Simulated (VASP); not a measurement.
**Lattice of TePt across functionals**

How close do the usual functionals come to the cell of TePt? The levels: LDA, PBEsol, r2SCAN, r2SCAN + rVV10, AM05, vdW-DF-cx, PBEsol + D3(BJ) and HSE06. The start is a cell from a database of measured crystal structures.

Method: LDA; plane waves and PAW (Te, Pt), in the first sound run; inputs show where later runs differ, in VASP 6.6.1.

**What experiment says.**

“Electronic and topological properties of the van der Waals layered superconductor PtTe” (2022, arxiv:2203.06655) reports for PtTe, ZrCl-type rhombohedral, by single crystal x-ray diffraction (flux-grown crystal, 200 K): lattice constant a (a, hexagonal setting) 3.9612 ± 0.0004 Å; lattice constant c (c, hexagonal setting) 19.815 ± 0.002 Å.

The database entry behind the starting cell differs from later determinations by our own check (c about 0.8 % long), so it need not match the best structure at ambient conditions.

## Step 1: The structure

Before any relaxation, the start is as follows. Symmetry: R-3m, No. 166, trigonal system. The conventional cell has a = 3.963 Å, b = 3.963 Å, c = 19.983 Å, α = 90.00°, β = 90.00°, γ = 120.00°. Nearest to Te lie 3 Pt at 2.59 Å. Nearest to Pt lie 3 Te at 2.59 Å and 3 Pt at 2.72 Å. Farther neighbours and most contacts between anions are not listed.

## Step 2: Relaxation with LDA

Properties are meant for the cell that this level of theory prefers, so cell and atoms are relaxed first (ISIF = 3) until forces and stress are small; EDIFFG sets the threshold. LDA, the lowest rung, knows the local density alone.

INCAR reads:

```
SYSTEM = TePt
PREC = Accurate
ENCUT = 520
EDIFF = 1E-06
NELM = 100
ISMEAR = -1
SIGMA = 0.05
LREAL = .FALSE.
ALGO = Normal
GGA = CA
NBANDS = 22
LASPH = .TRUE.
LORBIT = 11
LWAVE = .FALSE.
LCHARG = .FALSE.
KPAR = 4
IBRION = 2
NSW = 60
ISIF = 3
EDIFFG = -0.01
```

POSCAR reads:

```
TePt
1.0
    1.9815661262      1.1440577364      6.6610334788
   -1.9815661262      1.1440577364      6.6610334788
    0.0000000000     -2.2881154728      6.6610334788
Te Pt
2 2
Direct
    0.5980000000      0.5980000000      0.5980000000
    0.4020000000      0.4020000000      0.4020000000
    0.8703333333      0.8703333333      0.8703333333
    0.1296666667      0.1296666667      0.1296666667
```

KPOINTS reads:

```
Automatic mesh
0
Gamma
8 8 8
0 0 0
```

The projector-augmented-wave data sets are Te and Pt (PBE family, release 64).

Command:

```sh
> mpirun -np 4 vasp_std
```

The program printed:

```text
[banner, memory and clock lines left out]
running    4 mpi-ranks, on    1 nodes
 distrk:  each k-point on    1 cores,    4 groups
 distr:  one band on    1 cores,    1 groups

 POSCAR found type information on POSCAR TePt
 POSCAR found :  2 types and       4 ions
|                                                                             |
|               ----> ADVICE to this user running VASP <----                  |
|                                                                             |
|     You enforced a specific xc type in the INCAR file but a different       |
|     [... a line on the potential file left out ...]
|     I HOPE YOU KNOW WHAT YOU ARE DOING!                                     |
|                                                                             |

 LDA part: xc-table for (Slater(with rela. corr.)+CA(PZ))
 , standard interpolation
 POSCAR, INCAR and KPOINTS ok, starting setup
 FFT: planning ... GRIDC
 FFT: planning ... GRID_SOFT
 FFT: planning ... GRID
 WAVECAR not read
 entering main loop
       N       E                     dE             d eps       ncg     rms          rms(c)
DAV:   1     0.166371477505E+03    0.16637E+03   -0.14118E+04  2860   0.129E+03
DAV:   2    -0.170473485547E+02   -0.18342E+03   -0.17047E+03  3408   0.239E+02
DAV:   3    -0.249123952715E+02   -0.78650E+01   -0.76875E+01  3482   0.491E+01
DAV:   4    -0.250291311475E+02   -0.11674E+00   -0.11663E+00  3464   0.663E+00
DAV:   5    -0.250311970553E+02   -0.20659E-02   -0.20656E-02  3528   0.847E-01    0.168E+01
DAV:   6    -0.242704210406E+02    0.76078E+00   -0.27250E+00  3124   0.136E+01    0.914E+00
DAV:   7    -0.241218079245E+02    0.14861E+00   -0.47199E-01  2950   0.623E+00    0.337E+00
DAV:   8    -0.240740637802E+02    0.47744E-01   -0.12994E-01  3184   0.294E+00    0.116E+00
DAV:   9    -0.240724760079E+02    0.15878E-02   -0.13449E-02  3294   0.756E-01    0.452E-01
DAV:  10    -0.240719315649E+02    0.54444E-03   -0.32621E-03  3274   0.389E-01    0.101E-01
DAV:  11    -0.240719012562E+02    0.30309E-04   -0.20049E-04  3274   0.912E-02    0.568E-02
DAV:  12    -0.240718983523E+02    0.29039E-05   -0.15922E-05  3424   0.281E-02    0.451E-02
DAV:  13    -0.240718955885E+02    0.27638E-05   -0.53395E-06  3172   0.181E-02    0.132E-02
DAV:  14    -0.240718952621E+02    0.32646E-06   -0.11142E-06  1820   0.715E-03
   1 F= -.24071895E+02 E0= -.24063318E+02  d E =-.240719E+02
 curvature:   0.00 expect dE= 0.000E+00 dE for cont linesearch  0.000E+00
 trial: gam= 0.00000 g(F)=  0.433E-02 g(S)=  0.520E-01 ort = 0.000E+00 (trialstep = 0.100E+01)
 search vector abs. value=  0.563E-01
 bond charge predicted
       N       E                     dE             d eps       ncg     rms          rms(c)
DAV:   1    -0.245559458490E+02   -0.48405E+00   -0.99546E+00  3070   0.241E+01    0.501E+00
DAV:   2    -0.241239692363E+02    0.43198E+00   -0.19602E+00  3034   0.125E+01    0.227E+00
DAV:   3    -0.240626442698E+02    0.61325E-01   -0.13903E-01  2944   0.340E+00    0.882E-01
DAV:   4    -0.240543792017E+02    0.82651E-02   -0.38690E-02  3178   0.900E-01    0.369E-01
DAV:   5    -0.240525616773E+02    0.18175E-02   -0.48300E-03  3240   0.486E-01    0.320E-01
DAV:   6    -0.240526010031E+02   -0.39326E-04   -0.16054E-03  3070   0.191E-01    0.142E-01
DAV:   7    -0.240525546974E+02    0.46306E-04   -0.16091E-04  3010   0.922E-02    0.111E-01
DAV:   8    -0.240525621901E+02   -0.74927E-05   -0.21205E-05  3400   0.296E-02    0.232E-02
DAV:   9    -0.240525610285E+02    0.11616E-05   -0.51254E-06  3184   0.179E-02    0.113E-02
DAV:  10    -0.240525609917E+02    0.36846E-07   -0.61355E-07  1592   0.491E-03
   2 F= -.24052561E+02 E0= -.24044416E+02  d E =0.193343E-01
[... from here on, the cycles between the ionic steps are left out ...]
   3 F= -.24082804E+02 E0= -.24074396E+02  d E =-.109090E-01
   4 F= -.24086763E+02 E0= -.24078306E+02  d E =-.395909E-02
   5 F= -.24087255E+02 E0= -.24078794E+02  d E =-.445053E-02
   6 F= -.24088143E+02 E0= -.24079732E+02  d E =-.888653E-03
   7 F= -.24089284E+02 E0= -.24081077E+02  d E =-.202908E-02
   8 F= -.24089150E+02 E0= -.24080968E+02  d E =0.134210E-03
   9 F= -.24089323E+02 E0= -.24081126E+02  d E =-.391475E-04
  10 F= -.24089328E+02 E0= -.24081128E+02  d E =-.441385E-04
  11 F= -.24089327E+02 E0= -.24081126E+02  d E =-.432059E-04
 curvature:  -0.35 expect dE=-0.248E-04 dE for cont linesearch -0.236E-06
 trial: gam= 0.29807 g(F)=  0.249E-04 g(S)=  0.458E-04 ort = 0.124E-04 (trialstep = 0.131E+01)
 search vector abs. value=  0.984E-04
 bond charge predicted
       N       E                     dE             d eps       ncg     rms          rms(c)
DAV:   1    -0.240895866528E+02   -0.25906E-03   -0.16696E-02  2860   0.732E-01    0.604E-02
DAV:   2    -0.240894868672E+02    0.99786E-04   -0.40158E-04  3238   0.167E-01    0.504E-02
DAV:   3    -0.240894695984E+02    0.17269E-04   -0.53960E-05  3100   0.554E-02    0.188E-02
DAV:   4    -0.240894614300E+02    0.81684E-05   -0.17938E-05  3340   0.249E-02    0.870E-03
DAV:   5    -0.240894609155E+02    0.51451E-06   -0.17414E-06  2112   0.970E-03
  12 F= -.24089461E+02 E0= -.24081247E+02  d E =-.133888E-03
 trial-energy change:   -0.000134  1 .order   -0.000063   -0.000098   -0.000029
 step:   1.3890(harm=  1.8705)  dis= 0.00119  next Energy=   -24.089462 (dE=-0.135E-03)
 reached required accuracy - stopping structural energy minimisation
```

It took 10 min on 4 MPI ranks of AMD EPYC 7R43, shared host; peak memory 1.5 GiB; 42 min of CPU time.

The logs omit lines about the potential files and the build; timing stands in the text.

Parts of OUTCAR (step 2):

```text
ion  position               nearest neighbor table
   1  0.598  0.598  0.598-   3 2.59   3 2.59   3 2.59   4 3.54   4 3.54   4 3.54   2 3.57   2 3.57
                             2 3.57
   2  0.402  0.402  0.402-   4 2.59   4 2.59   4 2.59   3 3.54   3 3.54   3 3.54   1 3.57   1 3.57
                             1 3.57
   3  0.870  0.870  0.870-   1 2.59   1 2.59   1 2.59   4 2.72   4 2.72   4 2.72   2 3.54   2 3.54
                             2 3.54
   4  0.130  0.130  0.130-   2 2.59   2 2.59   2 2.59   3 2.72   3 2.72   3 2.72   1 3.54   1 3.54
                             1 3.54

  LATTYP: Found a trigonal (rhomboedric) cell.
 ALAT       =     7.0430703122
 COS(alpha) =     0.8416846276

 Subroutine GETGRP returns: Found 12 space group operations
 (whereof 12 operations were pure point group operations)

The static configuration has the point symmetry D_3d.

 Found     65 irreducible k-points:

   k-points           NKPTS =     65   k-points in BZ     NKDIM =     65   number of bands    NBANDS=     22

   dimension x,y,z NGX =    54 NGY =   54 NGZ =   54
   dimension x,y,z NGXF=   108 NGYF=  108 NGZF=  108

   ENCUT  =  520.0 eV  38.22 Ry    6.18 a.u.  13.10 13.10 13.10*2*pi/ulx,y,z

   NELECT =      32.0000    total number of electrons

 k-points in reciprocal lattice and weights: Automatic mesh
   0.00000000  0.00000000  0.00000000       0.002
   0.12500000 -0.00000000  0.00000000       0.012
   0.25000000 -0.00000000  0.00000000       0.012
   0.37500000  0.00000000  0.00000000       0.012
   0.50000000 -0.00000000  0.00000000       0.006
   0.12500000  0.12500000  0.00000000       0.012
   0.25000000  0.12500000  0.00000000       0.023
   0.37500000  0.12500000  0.00000000       0.023
   0.50000000  0.12500000  0.00000000       0.023
[...]
-0.37500000  0.50000000  0.37500000       0.012
   0.50000000  0.50000000  0.50000000       0.002

 average (electrostatic) potential at core
       1 -86.0546       2 -86.0546       3 -65.2767       4 -65.2767

 E-fermi :   8.5477

 k-point     1 :       0.0000    0.0000    0.0000
  band No.  band energies     occupation
    ...
      9       5.4480      2.00000
     10       5.4480      2.00000
     11       6.5994      2.00000
     12       6.5994      2.00000
     13       6.8085      2.00000
     14       9.1315      0.00002
     15       9.1315      0.00002
     16       9.5064      0.00000
     17       9.8038      0.00000
     18      11.4723      0.00000
    ...

 k-point     2 :       0.1250   -0.0000    0.0000
  band No.  band energies     occupation
    ...
     10       5.2066      2.00000
     11       6.5650      2.00000
     12       6.6100      2.00000
     13       6.8695      2.00000
     14       7.9065      1.99999
     15       9.0617      0.00007
     16       9.7182      0.00000
     17      10.2920      0.00000
     18      10.8758      0.00000
     19      11.0334      0.00000
    ...

 k-point     3 :       0.2500   -0.0000    0.0000
  band No.  band energies     occupation
    ...
     11       6.2679      2.00000
     12       6.4256      2.00000
     13       6.6836      2.00000
     14       6.8775      2.00000
     15       7.9826      1.99998
     16       8.8481      0.00491
     17       9.8568      0.00000
     18      10.2174      0.00000
     19      11.9059      0.00000
     20      12.9918      0.00000
    ...

  Total       -0.0152242     -0.0152242      0.0079294      0.0000000      0.0000000     -0.0000000
  in kB       -0.2765950     -0.2765950      0.1440631      0.0000000      0.0000000     -0.0000000
  external PRESSURE =      -0.1363756 kB  Pullay stress =       0.0000000 kB

  energy-cutoff  :      520.00
  volume of cell :       88.19
      direct lattice vectors                 reciprocal lattice vectors
     1.971971511  1.138518282  6.546473666     0.253553359  0.146389100  0.050917998
    -1.971971511  1.138518282  6.546473666    -0.253553359  0.146389100  0.050917998
     0.000000000 -2.277036565  6.546473666     0.000000000 -0.292778200  0.050917998

 POSITION                                       TOTAL-FORCE (eV/Angst)
 -----------------------------------------------------------------------------------
      0.00000      0.00000     11.77235         0.000000     -0.000000      0.005453
      0.00000      0.00000      7.86708        -0.000000      0.000000     -0.005453
      0.00000      0.00000     17.08759        -0.000000      0.000000     -0.000783
      0.00000      0.00000      2.55183         0.000000      0.000000      0.000783
 -----------------------------------------------------------------------------------
    total drift:                                0.000000      0.000000      0.000000

  FREE ENERGIE OF THE ION-ELECTRON SYSTEM (eV)
  ---------------------------------------------------
  free  energy   TOTEN  =       -24.0894609155 eV

  energy  without entropy=      -24.0730321922  energy(sigma->0) =      -24.08124655

 reached required accuracy - stopping structural energy minimisation

 total charge
# of ion       s       p       d       tot
------------------------------------------
    1        1.400   1.856   0.093   3.349
    2        1.400   1.856   0.093   3.349
    3        0.690   0.599   8.163   9.452
    4        0.690   0.599   8.163   9.452
--------------------------------------------------
tot          4.181   4.910  16.511  25.602

[... 3 further parts left out ...]
```

CONTCAR:

```
TePt
   1.00000000000000
     1.9719715105005169    1.1385182824428197    6.5464736660677518
    -1.9719715105005169    1.1385182824428197    6.5464736660677518
     0.0000000000000000   -2.2770365648856394    6.5464736660677518
  Te              Pt
     2     2
Direct
     0.5994242868336949    0.5994242868336949    0.5994242868336949
     0.4005757131663052    0.4005757131663052    0.4005757131663052
     0.8700659138171577    0.8700659138171577    0.8700659138171577
     0.1299340861828424    0.1299340861828424    0.1299340861828424
```

The PAW data sets were made with PBE, though LDA sets exist; this is a small mismatch. The run keeps the 12 symmetry operations of its start, so it cannot find a distortion of lower symmetry.

Relaxation path:

```
step  energy less that of the first step (eV)  largest force (eV/Å)  pressure (GPa)  volume (Å³)
   1                                   0.0000                0.2119           -2.12        90.60
   2                                   0.0193                0.5281            4.22        86.73
   3                                  -0.0109                0.1888            0.10        89.12
   4                                  -0.0149                0.0951           -0.01        88.91
   5                                  -0.0154                0.0786           -0.06        88.81
   6                                  -0.0162                0.0621           -0.08        88.67
   7                                  -0.0174                0.0108           -0.11        88.26
   8                                  -0.0173                0.0432            0.40        87.94
   9                                  -0.0174                0.0190            0.10        88.13
  10                                  -0.0174                0.0149            0.06        88.16
  11                                  -0.0174                0.0135            0.04        88.18
  12                                  -0.0176                0.0055           -0.01        88.19
```

```csv
"conventional cell, symmetrised",before,after,change
a (Å),3.963,3.944,-0.5 %
b (Å),3.963,3.944,-0.5 %
c (Å),19.983,19.639,-1.7 %
volume (Å³/atom),22.65,22.05,-2.7 %
```

The atoms that moved most (Å, as changes of fractional coordinates times the final cell):

| atom | dx | dy | dz | length |
| --- | --- | --- | --- | --- |
| Te2 | 0.000 | 0.000 | -0.028 | 0.028 |
| Te1 | 0.000 | 0.000 | 0.028 | 0.028 |
| Pt4 | 0.000 | 0.000 | 0.005 | 0.005 |
| Pt3 | 0.000 | 0.000 | -0.005 | 0.005 |

The relaxed structure:

```xyz
4
Lattice="1.9720 1.1385 6.5465 -1.9720 1.1385 6.5465 0.0000 -2.2770 6.5465" Properties=species:S:1:pos:R:3 pbc="T T T"
Te    0.0000    0.0000   11.7723
Te    0.0000    0.0000    7.8671
Pt    0.0000    0.0000   17.0876
Pt    0.0000    0.0000    2.5518
```

This step gave:

| Item | Value |
| --- | --- |
| electrons | 32 |
| bands | 22 |
| irreducible k-points | 65 |
| symmetry operations | 12 |
| free energy (TOTEN) | -24.09 eV |
| energy at zero smearing | -24.08 eV |
| Fermi energy | 8.548 eV |
| pressure | -0.01364 GPa |
| metallic | yes |
| SCF cycles over all ionic steps | 85 |

It ends with a largest force of 0.005 eV/Å and a pressure of -0.01 GPa. The volume lies -2.7 % from that of the database's start, which holds the thermal and zero-point expansion of its experiment. The conventional cell has a = 3.944 and c = 19.639 Å.

(Continued in part 2 of 3.)

[Lines on the potential files, build, host, timing and source positions are cut from VASP's logs without a mark.]

[Logs are printed without paths, hosts, clocks, repeated set-up lines and the standing remarks that a program may print on its own settings, such as how far it seeks lower states.]

[Hosts, paths, dates, database ids (printed as entryN), source tags and the programs' standing remarks are cut or masked in the printed files.]

[A measured line is paired with the nearest computed mode of its activity, which favours agreement.]

[In band tables of VASP the shares of atoms and orbitals are scaled to a sum of 1 inside the atoms' spheres.]
